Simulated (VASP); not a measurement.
# Li3Ag (Fm-3m) in VASP: notebook

The runs below take Li3Ag through single point, with BLYP+D3(BJ), LDA.

Everything below comes from runs of VASP 6.6.1. Logs are shortened: lines on timing, memory, paths and dates and some standing lists are left out, and cuts for length are marked.

**1. The cell of the first run**

It takes space group Fm-3m (No. 225, cubic). Conventional cell: a = 6.001 Å, b = 6.001 Å, c = 6.001 Å, α = 90.00°, β = 90.00°, γ = 90.00°. Li (site symmetry -43m) has 10 Li at 2.60 to 3.00 Å and 4 Ag at 2.60 Å within 3.4 Å. Within 3.4 Å of Li (site symmetry m-3m) lie 8 Li at 2.60 Å and 6 Ag at 3.00 Å. Within 3.4 Å of Ag (site symmetry m-3m) lie 14 Li at 2.60 to 3.00 Å.

**2. Single point, BLYP+D3(BJ)**

File INCAR:

```
SYSTEM = Li3Ag
PREC = Accurate ; ENCUT = 520
EDIFF = 1E-7 ; ISMEAR = -1
SIGMA = 0.1 ; LREAL = .False.
LASPH = .True. ; NELM = 80
ALGO = Normal ; ISIF = 2
LWAVE = .False. ; LCHARG = .True.
GGA = B5 ; ALDAX = 1.0
AGGAX = 1.0 ; AGGAC = 1.0
ALDAC = 0.0 ; IVDW = 12
VDW_S6 = 1.0 ; VDW_S8 = 2.6996
VDW_A1 = 0.4298 ; VDW_A2 = 4.2359
LELF = .True. ; LVHAR = .True.
NBANDS = 18
```

File KPOINTS:

```
Automatic mesh
0
Gamma
  6 6 6
  0 0 0
```

File POSCAR:

```
Li3Ag
1.0
    0.0000000000      3.0006102308      3.0006102308
    3.0006102308      0.0000000000      3.0006102308
    3.0006102308      3.0006102308      0.0000000000
Li Ag
3 1
Direct
    0.2500000000      0.2500000000      0.2500000000
    0.7500000000      0.7500000000      0.7500000000
    0.5000000000      0.5000000000      0.5000000000
    0.0000000000      0.0000000000      0.0000000000
```

Potentials or basis: VASP PAW PBE potentials, release 64 (Li_sv, Ag).

Launch:

```sh
cat potpaw_PBE.64/Li_sv/POTCAR potpaw_PBE.64/Ag/POTCAR > POTCAR
mpirun -np 1 vasp_std > vasp.out
```

OUTCAR:

```text
SYSTEM = Li3Ag
   PREC = Accurate
   ENCUT = 520
   EDIFF = 1E-7
   ISMEAR = -1
   LREAL = .False.
   LASPH = .True.
   NELM = 80
   ISIF = 2
   GGA = B5
   IVDW = 12
 IVDW          = 12

 ion  position               nearest neighbor table
   1  0.250  0.250  0.250-   3 2.60   4 2.60   4 2.60   4 2.60   4 2.60   3 2.60   3 2.60   3 2.60

   2  0.750  0.750  0.750-   3 2.60   4 2.60   3 2.60   3 2.60   3 2.60   4 2.60   4 2.60   4 2.60

   3  0.500  0.500  0.500-   1 2.60   2 2.60   1 2.60   1 2.60   1 2.60   2 2.60   2 2.60   2 2.60
                             4 3.00   4 3.00   4 3.00   4 3.00   4 3.00   4 3.00
   4  0.000  0.000  0.000-   1 2.60   2 2.60   2 2.60   2 2.60   2 2.60   1 2.60   1 2.60   1 2.60
                             3 3.00   3 3.00   3 3.00   3 3.00   3 3.00   3 3.00

  LATTYP: Found a face centered cubic cell.
 ALAT       =     6.0012204616

  Lattice vectors:

 A1 = (   0.0000000000,   3.0006102308,   3.0006102308)
 A2 = (   3.0006102308,   0.0000000000,   3.0006102308)
 A3 = (   3.0006102308,   3.0006102308,   0.0000000000)

Analysis of symmetry for initial positions (statically):
=====================================================================
 Subroutine PRICEL returns:
 Original cell was already a primitive cell.

 Routine SETGRP: Setting up the symmetry group for a
 face centered cubic supercell.

 Subroutine GETGRP returns: Found 48 space group operations
 (whereof 48 operations were pure point group operations)
 out of a pool of 48 trial point group operations.

The static configuration has the point symmetry O_h .

Analysis of symmetry for dynamics (positions and initial velocities):
=====================================================================
 Subroutine PRICEL returns:
 Original cell was already a primitive cell.

 Routine SETGRP: Setting up the symmetry group for a
 face centered cubic supercell.

 Subroutine GETGRP returns: Found 48 space group operations
 (whereof 48 operations were pure point group operations)
 out of a pool of 48 trial point group operations.

The dynamic configuration has the point symmetry O_h .

 Subroutine INISYM returns: Found 48 space group operations
 (whereof 48 operations are pure point group operations),
 and found     1 'primitive' translations

----------------------------------------------------------------------------------------

                                     Primitive cell

  volume of cell :      54.0330

  direct lattice vectors                    reciprocal lattice vectors
     0.000000000  3.000610231  3.000610231    -0.166632772  0.166632772  0.166632772
     3.000610231  0.000000000  3.000610231     0.166632772 -0.166632772  0.166632772
     3.000610231  3.000610231  0.000000000     0.166632772  0.166632772 -0.166632772

  length of vectors
     4.243503684  4.243503684  4.243503684     0.288616427  0.288616427  0.288616427

  position of ions in fractional coordinates (direct lattice)
     0.250000000  0.250000000  0.250000000
     0.750000000  0.750000000  0.750000000
     0.500000000  0.500000000  0.500000000
     0.000000000  0.000000000  0.000000000

  ion indices of the primitive-cell ions
   primitive index   ion index
                 1           1
                 2           2
                 3           3
                 4           4

----------------------------------------------------------------------------------------

 KPOINTS: Automatic mesh

Automatic generation of k-mesh.
 Grid dimensions read from file:
 generate k-points for:    6    6    6

 Generating k-lattice:

  Cartesian coordinates                     Fractional coordinates (reciprocal lattice)
    -0.027772129  0.027772129  0.027772129     0.166666667  0.000000000  0.000000000
     0.027772129 -0.027772129  0.027772129     0.000000000  0.166666667  0.000000000
     0.027772129  0.027772129 -0.027772129     0.000000000  0.000000000  0.166666667

  Length of vectors
     0.048102738  0.048102738  0.048102738

  Shift w.r.t. Gamma in fractional coordinates (k-lattice)
     0.000000000  0.000000000  0.000000000

 Subroutine IBZKPT returns following result:
 ===========================================

 Found     16 irreducible k-points:

 Following reciprocal coordinates:
            Coordinates               Weight
  0.000000  0.000000  0.000000      1.000000
  0.166667  0.000000  0.000000      8.000000
  0.333333  0.000000  0.000000      8.000000
  0.500000  0.000000  0.000000      4.000000
  0.166667  0.166667  0.000000      6.000000
  0.333333  0.166667  0.000000     24.000000
[... 8 lines left out ...]
 -0.333333  0.333333  0.166667     24.000000
 -0.333333  0.500000  0.166667     12.000000
   k-points           NKPTS =     16   k-points in BZ     NKDIM =     16   number of bands    NBANDS=     18
   number of dos      NEDOS =    301   number of ions     NIONS =      4
   total plane-waves  NPLWV =  32768
   dimension x,y,z NGX =    32 NGY =   32 NGZ =   32
   dimension x,y,z NGXF=    64 NGYF=   64 NGZF=   64
   ions per type =               3   1
   NGX,Y,Z   is equivalent  to a cutoff of  12.54, 12.54, 12.54 a.u.
   NGXF,Y,Z  is equivalent  to a cutoff of  25.07, 25.07, 25.07 a.u.
 SYSTEM =  Li3Ag
   PREC   = accura    normal or accurate (medium, high low for compatibility)
   ISTART =      0    job   : 0-new  1-cont  2-samecut
   ICHARG =      2    charge: 1-file 2-atom 10-const
   ISPIN  =      1    spin polarized calculation?
   LNONCOLLINEAR =      F non collinear calculations
   LSORBIT =      F    spin-orbit coupling
   LASPH  =      T    aspherical Exc in radial PAW
   ENCUT  =  520.0 eV  38.22 Ry    6.18 a.u.   7.89  7.89  7.89*2*pi/ulx,y,z
   NELM   =     80;   NELMIN=  2; NELMDL= -5     # of ELM steps
   EDIFF  = 0.1E-06   stopping-criterion for ELM
   LREAL  =      F    real-space projection
   EDIFFG = 0.1E-05   stopping-criterion for IOM
   NSW    =      0    number of steps for IOM
   IBRION =     -1    ionic relax: 0-MD 1-quasi-New 2-CG
   NFREE  =      0    steps in history (QN), initial steepest desc. (CG)
   ISIF   =      2    stress and relaxation
   ISYM   =      2    0-nonsym 1-usesym 2-fastsym
   POTIM  = 0.5000    time-step for ionic-motion
   TEBEG  =    0.0;   TEEND  =   0.0 temperature during run
   PSTRESS=    0.0 pullay stress
   NELECT =      20.0000    total number of electrons
   NUPDOWN=      -1.0000    fix difference up-down
   EMIN   =  10.00;   EMAX   =-10.00  energy-range for DOS
   EFERMI =   0.00;   METHOD = LEGACY
   ISMEAR =    -1;   SIGMA  =   0.10  broadening in eV -4-tet -1-fermi 0-gaus
   EFERMI_NEDOS =   21; number of points for ismear=-14 and -15
   IALGO  =     38    algorithm
   IMIX   =      4    mixing-type and parameters
     AMIX     =   0.40;   BMIX     =  1.00
     AMIX_MAG =   1.60;   BMIX_MAG =  1.00
  volume/ion in A,a.u.               =      13.51        91.16
  Fermi-wavevector in a.u.,A,eV,Ry     =   1.175435  2.221250 18.798451  1.381647
  Thomas-Fermi vector in A             =   2.311816
   LORBIT       =      0    0 simple, 1 ext, 2 COOP (PROOUT), +10 PAW based schemes
   GGA     = B5    functional components
   LHFCALC =     F    Hartree Fock is set to
   AEXX    =    0.0000 exact exchange contribution
   IVDW    =    12    specifies the selected vdW correction
   LEPSILON=     F    determine dielectric tensor
   LRPA    =     F    only Hartree local field effects (RPA)
 non-spin polarized calculation
  energy-cutoff  :      520.00
  volume of cell :       54.03
 maximum number of plane-waves:      1464
   NGX = 15   NGY = 15   NGZ = 15

 number of electron      20.0000013 magnetization

 Free energy of the ion-electron system (eV)
  ---------------------------------------------------
  ext. energy  EPLUGINS =         0.00000000
  ---------------------------------------------------
  free energy    TOTEN  =        -7.48652011 eV

  energy without entropy =       -7.43024763  energy(sigma->0) =       -7.45838387

 E-fermi :   4.9553     XC(G=0):  -9.0701

 val. band max:        4.9064744819   @ k =   0.5000   0.5000   0.0000
 cond. band min:       4.9874191862   @ k =   0.5000   0.3333   0.0000
 fundamental gap:      0.0809447043
 Fermi energy:         4.9553197279

 k-point     1 :       0.0000    0.0000    0.0000
  band No.  band energies     occupation
      1     -42.1117      2.00000
      2     -41.6696      2.00000
      3     -41.6505      2.00000
      4      -0.6467      2.00000
      5      -0.4111      2.00000
      6      -0.4111      2.00000
[... 10 lines left out ...]
     17      12.2562      0.00000
     18      12.2562      0.00000

 k-point     2 :       0.1667    0.0000    0.0000
  band No.  band energies     occupation
      1     -42.1106      2.00000
      2     -41.6688      2.00000
      3     -41.6520      2.00000
      4      -0.4763      2.00000
      5      -0.3699      2.00000
      6      -0.3699      2.00000
[... 10 lines left out ...]
     17      12.0268      0.00000
     18      12.8960      0.00000

 k-point     3 :       0.3333    0.0000    0.0000
  band No.  band energies     occupation
      1     -42.1086      2.00000
      2     -41.6663      2.00000
      3     -41.6563      2.00000
      4      -0.4570      2.00000
      5      -0.3542      2.00000
      6      -0.3542      2.00000
[... 10 lines left out ...]
     17      14.1155      0.00000
     18      14.1155      0.00000

 k-point     4 :       0.5000    0.0000    0.0000
  band No.  band energies     occupation
      1     -42.1076      2.00000
      2     -41.6626      2.00000
      3     -41.6609      2.00000
      4      -0.4593      2.00000
      5      -0.3760      2.00000
      6      -0.3760      2.00000
[... 10 lines left out ...]
     17      16.6238      0.00000
     18      16.6238      0.00000

 k-point     5 :       0.1667    0.1667    0.0000
  band No.  band energies     occupation
      1     -42.1103      2.00000
      2     -41.6687      2.00000
      3     -41.6525      2.00000
      4      -0.4024      2.00000
      5      -0.3701      2.00000
      6      -0.3310      2.00000
[... 10 lines left out ...]
     17      13.8005      0.00000
     18      13.8005      0.00000

 k-point     6 :       0.3333    0.1667    0.0000
  band No.  band energies     occupation
      1     -42.1086      2.00000
      2     -41.6671      2.00000
      3     -41.6555      2.00000
      4      -0.4002      2.00000
      5      -0.3069      2.00000
      6      -0.2746      2.00000
[... 10 lines left out ...]
     17      14.7386      0.00000
     18      15.4447      0.00000

 k-point     7 :       0.5000    0.1667    0.0000
  band No.  band energies     occupation
      1     -42.1073      2.00000
      2     -41.6637      2.00000
      3     -41.6600      2.00000
      4      -0.4174      2.00000
      5      -0.3270      2.00000
      6      -0.2899      2.00000
[... 10 lines left out ...]
     17      15.0400      0.00000
     18      16.6267      0.00000

 k-point     8 :      -0.3333    0.1667    0.0000
  band No.  band energies     occupation
      1     -42.1076      2.00000
      2     -41.6646      2.00000
      3     -41.6588      2.00000
      4      -0.4019      2.00000
      5      -0.3248      2.00000
      6      -0.2849      2.00000
[... 10 lines left out ...]
     17      13.9050      0.00000
     18      16.3474      0.00000
[... 61 lines left out ...]
     17      16.8292      0.00000
     18      17.0473      0.00000

 k-point    12 :      -0.3333    0.3333    0.0000
  band No.  band energies     occupation
      1     -42.1066      2.00000
      2     -41.6622      2.00000
      3     -41.6620      2.00000
      4      -0.4439      2.00000
      5      -0.1977      2.00000
      6      -0.1522      2.00000
[... 10 lines left out ...]
     17      15.3786      0.00000
     18      15.8744      0.00000

 k-point    13 :       0.5000    0.5000    0.0000
  band No.  band energies     occupation
      1     -42.1063      2.00000
      2     -41.6660      2.00000
      3     -41.6584      2.00000
      4      -0.5736      2.00000
      5      -0.3773      2.00000
      6      -0.0051      2.00000
[... 10 lines left out ...]
     17      16.7363      0.00000
     18      16.7364      0.00000

 k-point    14 :       0.5000    0.3333    0.1667
  band No.  band energies     occupation
      1     -42.1073      2.00000
      2     -41.6653      2.00000
      3     -41.6584      2.00000
      4      -0.3685      2.00000
      5      -0.3140      2.00000
      6      -0.2738      2.00000
[... 10 lines left out ...]
     17      15.5882      0.00000
     18      16.8136      0.00000

 k-point    15 :      -0.3333    0.3333    0.1667
  band No.  band energies     occupation
      1     -42.1066      2.00000
      2     -41.6623      2.00000
      3     -41.6619      2.00000
      4      -0.3820      2.00000
      5      -0.2959      2.00000
      6      -0.1690      2.00000
[... 10 lines left out ...]
     17      15.3133      0.00000
     18      16.4462      0.00000

 k-point    16 :      -0.3333    0.5000    0.1667
  band No.  band energies     occupation
      1     -42.1063      2.00000
      2     -41.6642      2.00000
      3     -41.6603      2.00000
      4      -0.4500      2.00000
      5      -0.3034      2.00000
      6      -0.1207      2.00000
[... 10 lines left out ...]
     17      16.5644      0.00000
     18      17.2678      0.00000

------------------------ aborting loop because EDIFF is reached ----------------------------------------

 Edisp (eV)   -3.12701

 E8    (eV) :    -2.2692

  FORCE on cell =-STRESS in cart. coord.  units (eV):
  Direction    XX          YY          ZZ          XY          YZ          ZX
  --------------------------------------------------------------------------------------
  -------------------------------------------------------------------------------------
  Total       0.01808     0.01808     0.01808     0.00000     0.00000    -0.00000
  in kB       0.53621     0.53621     0.53621     0.00000     0.00000    -0.00000
  external pressure =        0.54 kB  Pullay stress =        0.00 kB

 VOLUME and BASIS-vectors are now :
 -----------------------------------------------------------------------------
  energy-cutoff  :      520.00
  volume of cell :       54.03
      direct lattice vectors                 reciprocal lattice vectors
     0.000000000  3.000610231  3.000610231    -0.166632772  0.166632772  0.166632772
     3.000610231  0.000000000  3.000610231     0.166632772 -0.166632772  0.166632772
     3.000610231  3.000610231  0.000000000     0.166632772  0.166632772 -0.166632772

 POSITION                                       TOTAL-FORCE (eV/Angst)
 -----------------------------------------------------------------------------------
      1.50031      1.50031      1.50031        -0.000000     -0.000000     -0.000000
      4.50092      4.50092      4.50092         0.000000      0.000000      0.000000
      3.00061      3.00061      3.00061         0.000000      0.000000      0.000000
      0.00000      0.00000      0.00000         0.000000      0.000000      0.000000
 -----------------------------------------------------------------------------------
    total drift:                                0.000000     -0.000000      0.000000

  FREE ENERGIE OF THE ION-ELECTRON SYSTEM (eV)
  ---------------------------------------------------
  free  energy   TOTEN  =       -10.6135330735 eV

  energy  without entropy=      -10.5572605935  energy(sigma->0) =      -10.58539683
```

Run time: 31 s. Hardware: 1 thread of AMD EPYC 7R13 (Zen 3), shared host; peak memory 0.16 GiB.

Results:

```
Free energy                : -10.6135 eV
Band gap on the k mesh     : zero (band 10 reaches 9.25 eV, above the bottom of band 11 at 4.30 eV)
Dispersion energy per atom : -0.782 eV
```

Caveat: the cutoff is under 1.25 times the usual one of these potentials, so pressure, stress and relaxed cells hold a basis-set (Pulay) error; the PAW data sets were made with another functional, which shifts forces and pressure a little; pairwise dispersion overbinds metals, which lowers pressure and volume.

**3. Single point, LDA**

This run uses another cell than the first one, of 15.18 Å³/atom, 1.124 times its volume.

File INCAR:

```
SYSTEM = Li3Ag
  ALGO = Normal
  EDIFF = 1E-7
  ENCUT = 520
  GGA = CA
  ISIF = 2
  ISMEAR = -1
  LASPH = .True.
  LCHARG = .True.
  LELF = .True.
  LREAL = .False.
  LVHAR = .True.
  LWAVE = .False.
  NBANDS = 18
  NELM = 100
  PREC = Accurate
  SIGMA = 0.1
```

File KPOINTS:

```
k-points
0
Gamma
  6 6 6
  0 0 0
```

File POSCAR:

```
Li3Ag
1.0
    0.0000000000      3.1195464459      3.1195464459
    3.1195464459      0.0000000000      3.1195464459
    3.1195464459      3.1195464459      0.0000000000
Li Ag
3 1
Direct
    0.2500000000      0.2500000000      0.2500000000
    0.7500000000      0.7500000000      0.7500000000
    0.5000000000      0.5000000000      0.5000000000
    0.0000000000      0.0000000000      0.0000000000
```

Potentials or basis: VASP PAW LDA potentials, release 64 (Li_sv, Ag).

Launch:

```sh
cat potpaw_LDA.64/Li_sv/POTCAR potpaw_LDA.64/Ag/POTCAR > POTCAR
mpirun -np 1 vasp_std > vasp.out
```

It took 21 s on 1 thread of AMD EPYC 7R13 (Zen 3), shared host; peak memory 0.14 GiB.

Results (log left out):

```
Free energy            : -10.5301 eV
Band gap on the k mesh : zero (band 10 reaches 7.58 eV, above the bottom of band 11 at 2.91 eV)
```

Levels at points of the mesh, in eV from the Fermi level:
| k point | band 7 | band 8 | band 9 | band 10 | band 11 | band 12 | band 13 | band 14 |
| --- | --- | --- | --- | --- | --- | --- | --- | --- |
| (0.00, 0.00, 0.00) | -4.96 | -4.69 | -4.69 | 4.05 | 4.05 | 4.05 | 5.20 | 5.20 |
| (0.50, 0.00, 0.00) | -4.62 | -4.62 | -3.20 | -2.06 | 3.06 | 3.06 | 3.97 | 3.97 |
| (0.50, 0.50, 0.00) | -4.63 | -4.58 | -2.35 | -1.32 | 0.03 | 0.03 | 3.93 | 5.74 |

Caveat: the cutoff is under 1.25 times the usual one of these potentials, so pressure, stress and relaxed cells hold a basis-set (Pulay) error.
